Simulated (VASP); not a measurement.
# RbAsO3 (Pm-3m) in VASP: a series of runs

Runs on RbAsO3. Level: PBEsol. Tasks: relaxation of cell and atoms.

Program: VASP 6.6.1. These are calculated values, not measurements. Logs are shortened: lines on timing, memory, paths and dates and some standing lists are left out, and cuts for length are marked.

### 1 The cell of the first run

It takes space group Pm-3m (No. 221, cubic). The conventional cell has a = 3.939 Å, b = 3.939 Å, c = 3.939 Å, α = 90.00°, β = 90.00°, γ = 90.00°. Within 3.7 Å of Rb (site symmetry m-3m) lie 12 O at 2.79 Å and 8 As at 3.41 Å. Within 2.6 Å of As (site symmetry m-3m) lie 6 O at 1.97 Å. Within 2.6 Å of O (site symmetry 4/mmm) lie 2 As at 1.97 Å.

### 2 Relaxation of cell and atoms, PBEsol, target pressure 20 GPa, at which the enthalpy is minimised

Contents of INCAR:

```
SYSTEM = RbAsO3
PREC = Accurate
ENCUT = 600
EDIFF = 1E-7
ISMEAR = -1
SIGMA = 0.05
LREAL = .False.
LASPH = .True.
NELM = 80
ALGO = Normal
ISIF = 3
LWAVE = .False.
LCHARG = .False.
GGA = PS
IBRION = 2
NSW = 80
EDIFFG = -0.01
PSTRESS = 200.0
```

Contents of KPOINTS:

```
Automatic mesh
0
Gamma
  6 6 6
  0 0 0
```

Contents of POSCAR:

```
RbAsO3
1.0
    3.9394160000      0.0000000000      0.0000000000
    0.0000000000      3.9394160000      0.0000000000
    0.0000000000      0.0000000000      3.9394160000
Rb As O
1 1 3
Direct
    0.0000000000      0.0000000000      0.0000000000
    0.5000000000      0.5000000000      0.5000000000
    0.5000000000      0.5000000000      0.0000000000
    0.5000000000      0.0000000000      0.5000000000
    0.0000000000      0.5000000000      0.5000000000
```

Potentials or basis: VASP PAW PBE potentials, release 64 (Rb_sv, As, O).

On the command line:

```sh
$ cat potpaw_PBE.64/Rb_sv/POTCAR potpaw_PBE.64/As/POTCAR potpaw_PBE.64/O/POTCAR > POTCAR
$ mpirun -np 1 vasp_std > vasp.out
```

OUTCAR:

```text
SYSTEM = RbAsO3
   PREC = Accurate
   ENCUT = 600
   EDIFF = 1E-7
   ISMEAR = -1
   LREAL = .False.
   LASPH = .True.
   NELM = 80
   ISIF = 3
   GGA = PS
   IBRION = 2
   NSW = 80
   EDIFFG = -0.01
   PSTRESS = 200.0

 ion  position               nearest neighbor table
   1  0.000  0.000  0.000-   3 2.79   4 2.79   5 2.79   4 2.79   5 2.79   3 2.79   5 2.79   5 2.79
                             3 2.79   4 2.79   4 2.79   3 2.79   2 3.41   2 3.41   2 3.41   2 3.41
   2  0.500  0.500  0.500-   3 1.97   4 1.97   5 1.97   3 1.97   4 1.97   5 1.97   1 3.41   1 3.41
                             1 3.41   1 3.41   1 3.41   1 3.41   1 3.41   1 3.41
   3  0.500  0.500  0.000-   2 1.97   2 1.97   1 2.79   1 2.79   1 2.79   1 2.79
   4  0.500  0.000  0.500-   2 1.97   2 1.97   1 2.79   1 2.79   1 2.79   1 2.79
   5  0.000  0.500  0.500-   2 1.97   2 1.97   1 2.79   1 2.79   1 2.79   1 2.79

  LATTYP: Found a simple cubic cell.
 ALAT       =     3.9394160000

  Lattice vectors:

 A1 = (   3.9394160000,   0.0000000000,   0.0000000000)
 A2 = (   0.0000000000,   3.9394160000,   0.0000000000)
 A3 = (   0.0000000000,   0.0000000000,   3.9394160000)

Analysis of symmetry for initial positions (statically):
=====================================================================
 Subroutine PRICEL returns:
 Original cell was already a primitive cell.

 Routine SETGRP: Setting up the symmetry group for a
 simple cubic supercell.

 Subroutine GETGRP returns: Found 48 space group operations
 (whereof 48 operations were pure point group operations)
 out of a pool of 48 trial point group operations.

The static configuration has the point symmetry O_h .

Analysis of symmetry for dynamics (positions and initial velocities):
=====================================================================
 Subroutine PRICEL returns:
 Original cell was already a primitive cell.

 Routine SETGRP: Setting up the symmetry group for a
 simple cubic supercell.

 Subroutine GETGRP returns: Found 48 space group operations
 (whereof 48 operations were pure point group operations)
 out of a pool of 48 trial point group operations.

The dynamic configuration has the point symmetry O_h .

 Subroutine INISYM returns: Found 48 space group operations
 (whereof 48 operations are pure point group operations),
 and found     1 'primitive' translations

----------------------------------------------------------------------------------------

                                     Primitive cell

  volume of cell :      61.1358

  direct lattice vectors                    reciprocal lattice vectors
[... 78 lines left out ...]
 SYSTEM =  RbAsO3
   PREC   = accura    normal or accurate (medium, high low for compatibility)
   ISTART =      0    job   : 0-new  1-cont  2-samecut
   ICHARG =      2    charge: 1-file 2-atom 10-const
   ISPIN  =      1    spin polarized calculation?
   LNONCOLLINEAR =      F non collinear calculations
   LSORBIT =      F    spin-orbit coupling
   LASPH  =      T    aspherical Exc in radial PAW
   ENCUT  =  600.0 eV  44.10 Ry    6.64 a.u.   7.87  7.87  7.87*2*pi/ulx,y,z
   NELM   =     80;   NELMIN=  2; NELMDL= -5     # of ELM steps
   EDIFF  = 0.1E-06   stopping-criterion for ELM
   LREAL  =      F    real-space projection
   EDIFFG = -.1E-01   stopping-criterion for IOM
   NSW    =     80    number of steps for IOM
   IBRION =      2    ionic relax: 0-MD 1-quasi-New 2-CG
   NFREE  =      1    steps in history (QN), initial steepest desc. (CG)
   ISIF   =      3    stress and relaxation
   ISYM   =      2    0-nonsym 1-usesym 2-fastsym
   POTIM  = 0.5000    time-step for ionic-motion
   TEBEG  =    0.0;   TEEND  =   0.0 temperature during run
   PSTRESS=  200.0 pullay stress
   NELECT =      32.0000    total number of electrons
   NUPDOWN=      -1.0000    fix difference up-down
   EMIN   =  10.00;   EMAX   =-10.00  energy-range for DOS
   EFERMI =   0.00;   METHOD = LEGACY
   ISMEAR =    -1;   SIGMA  =   0.05  broadening in eV -4-tet -1-fermi 0-gaus
   EFERMI_NEDOS =   21; number of points for ismear=-14 and -15
   IALGO  =     38    algorithm
   IMIX   =      4    mixing-type and parameters
     AMIX     =   0.40;   BMIX     =  1.00
     AMIX_MAG =   1.60;   BMIX_MAG =  1.00
  volume/ion in A,a.u.               =      12.23        82.51
  Fermi-wavevector in a.u.,A,eV,Ry     =   1.319349  2.493208 23.683408  1.740681
  Thomas-Fermi vector in A             =   2.449253
   LORBIT       =      0    0 simple, 1 ext, 2 COOP (PROOUT), +10 PAW based schemes
   GGA     = PS    functional components
   LHFCALC =     F    Hartree Fock is set to
   AEXX    =    0.0000 exact exchange contribution
   IVDW    =     0    specifies the selected vdW correction
   LEPSILON=     F    determine dielectric tensor
   LRPA    =     F    only Hartree local field effects (RPA)
 conjugate gradient relaxation of ions
 non-spin polarized calculation
  energy-cutoff  :      600.00
  volume of cell :       61.14
 maximum number of plane-waves:      2054
 NGX is ok and might be reduce to    32
   NGX = 15   NGY = 15   NGZ = 15

--------------------------------------- Ionic step        1  -------------------------------------------

 number of electron      31.9999979 magnetization

 Free energy of the ion-electron system (eV)
  ---------------------------------------------------
  ext. energy  EPLUGINS =         0.00000000
  ---------------------------------------------------
  free energy    TOTEN  =       -27.11402482 eV

  energy without entropy =      -27.09936287  energy(sigma->0) =      -27.10669384

------------------------ aborting loop because EDIFF is reached ----------------------------------------

  FORCE on cell =-STRESS in cart. coord.  units (eV):
  Direction    XX          YY          ZZ          XY          YZ          ZX
  --------------------------------------------------------------------------------------
  -------------------------------------------------------------------------------------
  Total       -2.3051511     -2.3051511     -2.3051511     -0.0000000      0.0000000     -0.0000000
  in kB      -60.4107809    -60.4107809    -60.4107809     -0.0000000      0.0000000     -0.0000000
  external PRESSURE =    -260.4107809 kB  Pullay stress =     200.0000000 kB
[... 110 lines left out ...]
--------------------------------------- Ionic step        4  -------------------------------------------

 number of electron      32.0000008 magnetization

 Free energy of the ion-electron system (eV)
  ---------------------------------------------------
  ext. energy  EPLUGINS =         0.00000000
  ---------------------------------------------------
  free energy    TOTEN  =       -26.80198111 eV

  energy without entropy =      -26.79104479  energy(sigma->0) =      -26.79651295

 E-fermi :   4.0560     XC(G=0): -12.1158

 val. band max:        4.0409826636   @ k =   0.1667   0.1667   0.0000
 cond. band min:       4.0718264855   @ k =   0.5000   0.5000   0.0000
 fundamental gap:      0.0308438219
 Fermi energy:         4.0559905521

 k-point     1 :       0.0000    0.0000    0.0000
  band No.  band energies     occupation
      1     -19.4169      2.00000
      2     -15.9038      2.00000
      3     -12.4951      2.00000
      4     -12.4951      2.00000
      5      -4.9169      2.00000
      6      -4.9169      2.00000
[... 485 lines left out ...]
  energy  without entropy=      -26.7910447905  energy(sigma->0) =      -26.79651295

  enthalpy is  TOTEN    =       -20.3532380285 eV   P V=        6.4487430838

 reached required accuracy - stopping structural energy minimisation
```

It took 34 s on 1 thread of Intel Xeon 6975P-C (Granite Rapids), shared host; peak memory 0.2 GiB.

What came out:

| Property | Result |
| --- | --- |
| Free energy | -26.8020 eV |
| Relaxed volume | 10.33 Å³/atom |
| Relaxed cell | a = 3.724 Å, b = 3.724 Å, c = 3.724 Å, α = 90.00°, β = 90.00°, γ = 90.00° |
| Space group after relaxing (to 0.1 Å) | Pm-3m (No. 221) |
| Energy change on relaxing (the run minimises the enthalpy) | +62.4 meV/atom |
| Ionic steps | 4 |
| Pressure after relaxing | 19.9 GPa |
| Band gap on the k mesh | zero (bands 16 and 17 overlap by 0.40 eV) |

The path:
```
step  energy change (eV)  largest force (eV/Å)  pressure (GPa)  volume (Å³)
   1              0.0000                0.0000           -6.04        61.14
   2              1.8038                0.0000           58.99        45.18
   3              0.2906                0.0000           19.22        51.84
   4              0.3120                0.0000           19.91        51.66
```

Final structure:
```yaml
crystal:
  lattice:
    - [3.72436, 0.00000, 0.00000]
    - [0.00000, 3.72436, 0.00000]
    - [0.00000, 0.00000, 3.72436]
  atoms:
    - { symbol: Rb, position: [0.00000, 0.00000, 0.00000] }
    - { symbol: As, position: [0.50000, 0.50000, 0.50000] }
    - { symbol: O, position: [0.50000, 0.50000, 0.00000] }
    - { symbol: O, position: [0.50000, 0.00000, 0.50000] }
    - { symbol: O, position: [0.00000, 0.50000, 0.50000] }
```

Caveat: the cell is relaxed towards a set pressure, so the run minimises the enthalpy, not the energy; the volume moved by over 15 % at a fixed basis, so the end points are rough; the PAW data sets were made with another functional, which shifts forces and pressure a little.

(Continued in part 2 of 2.)
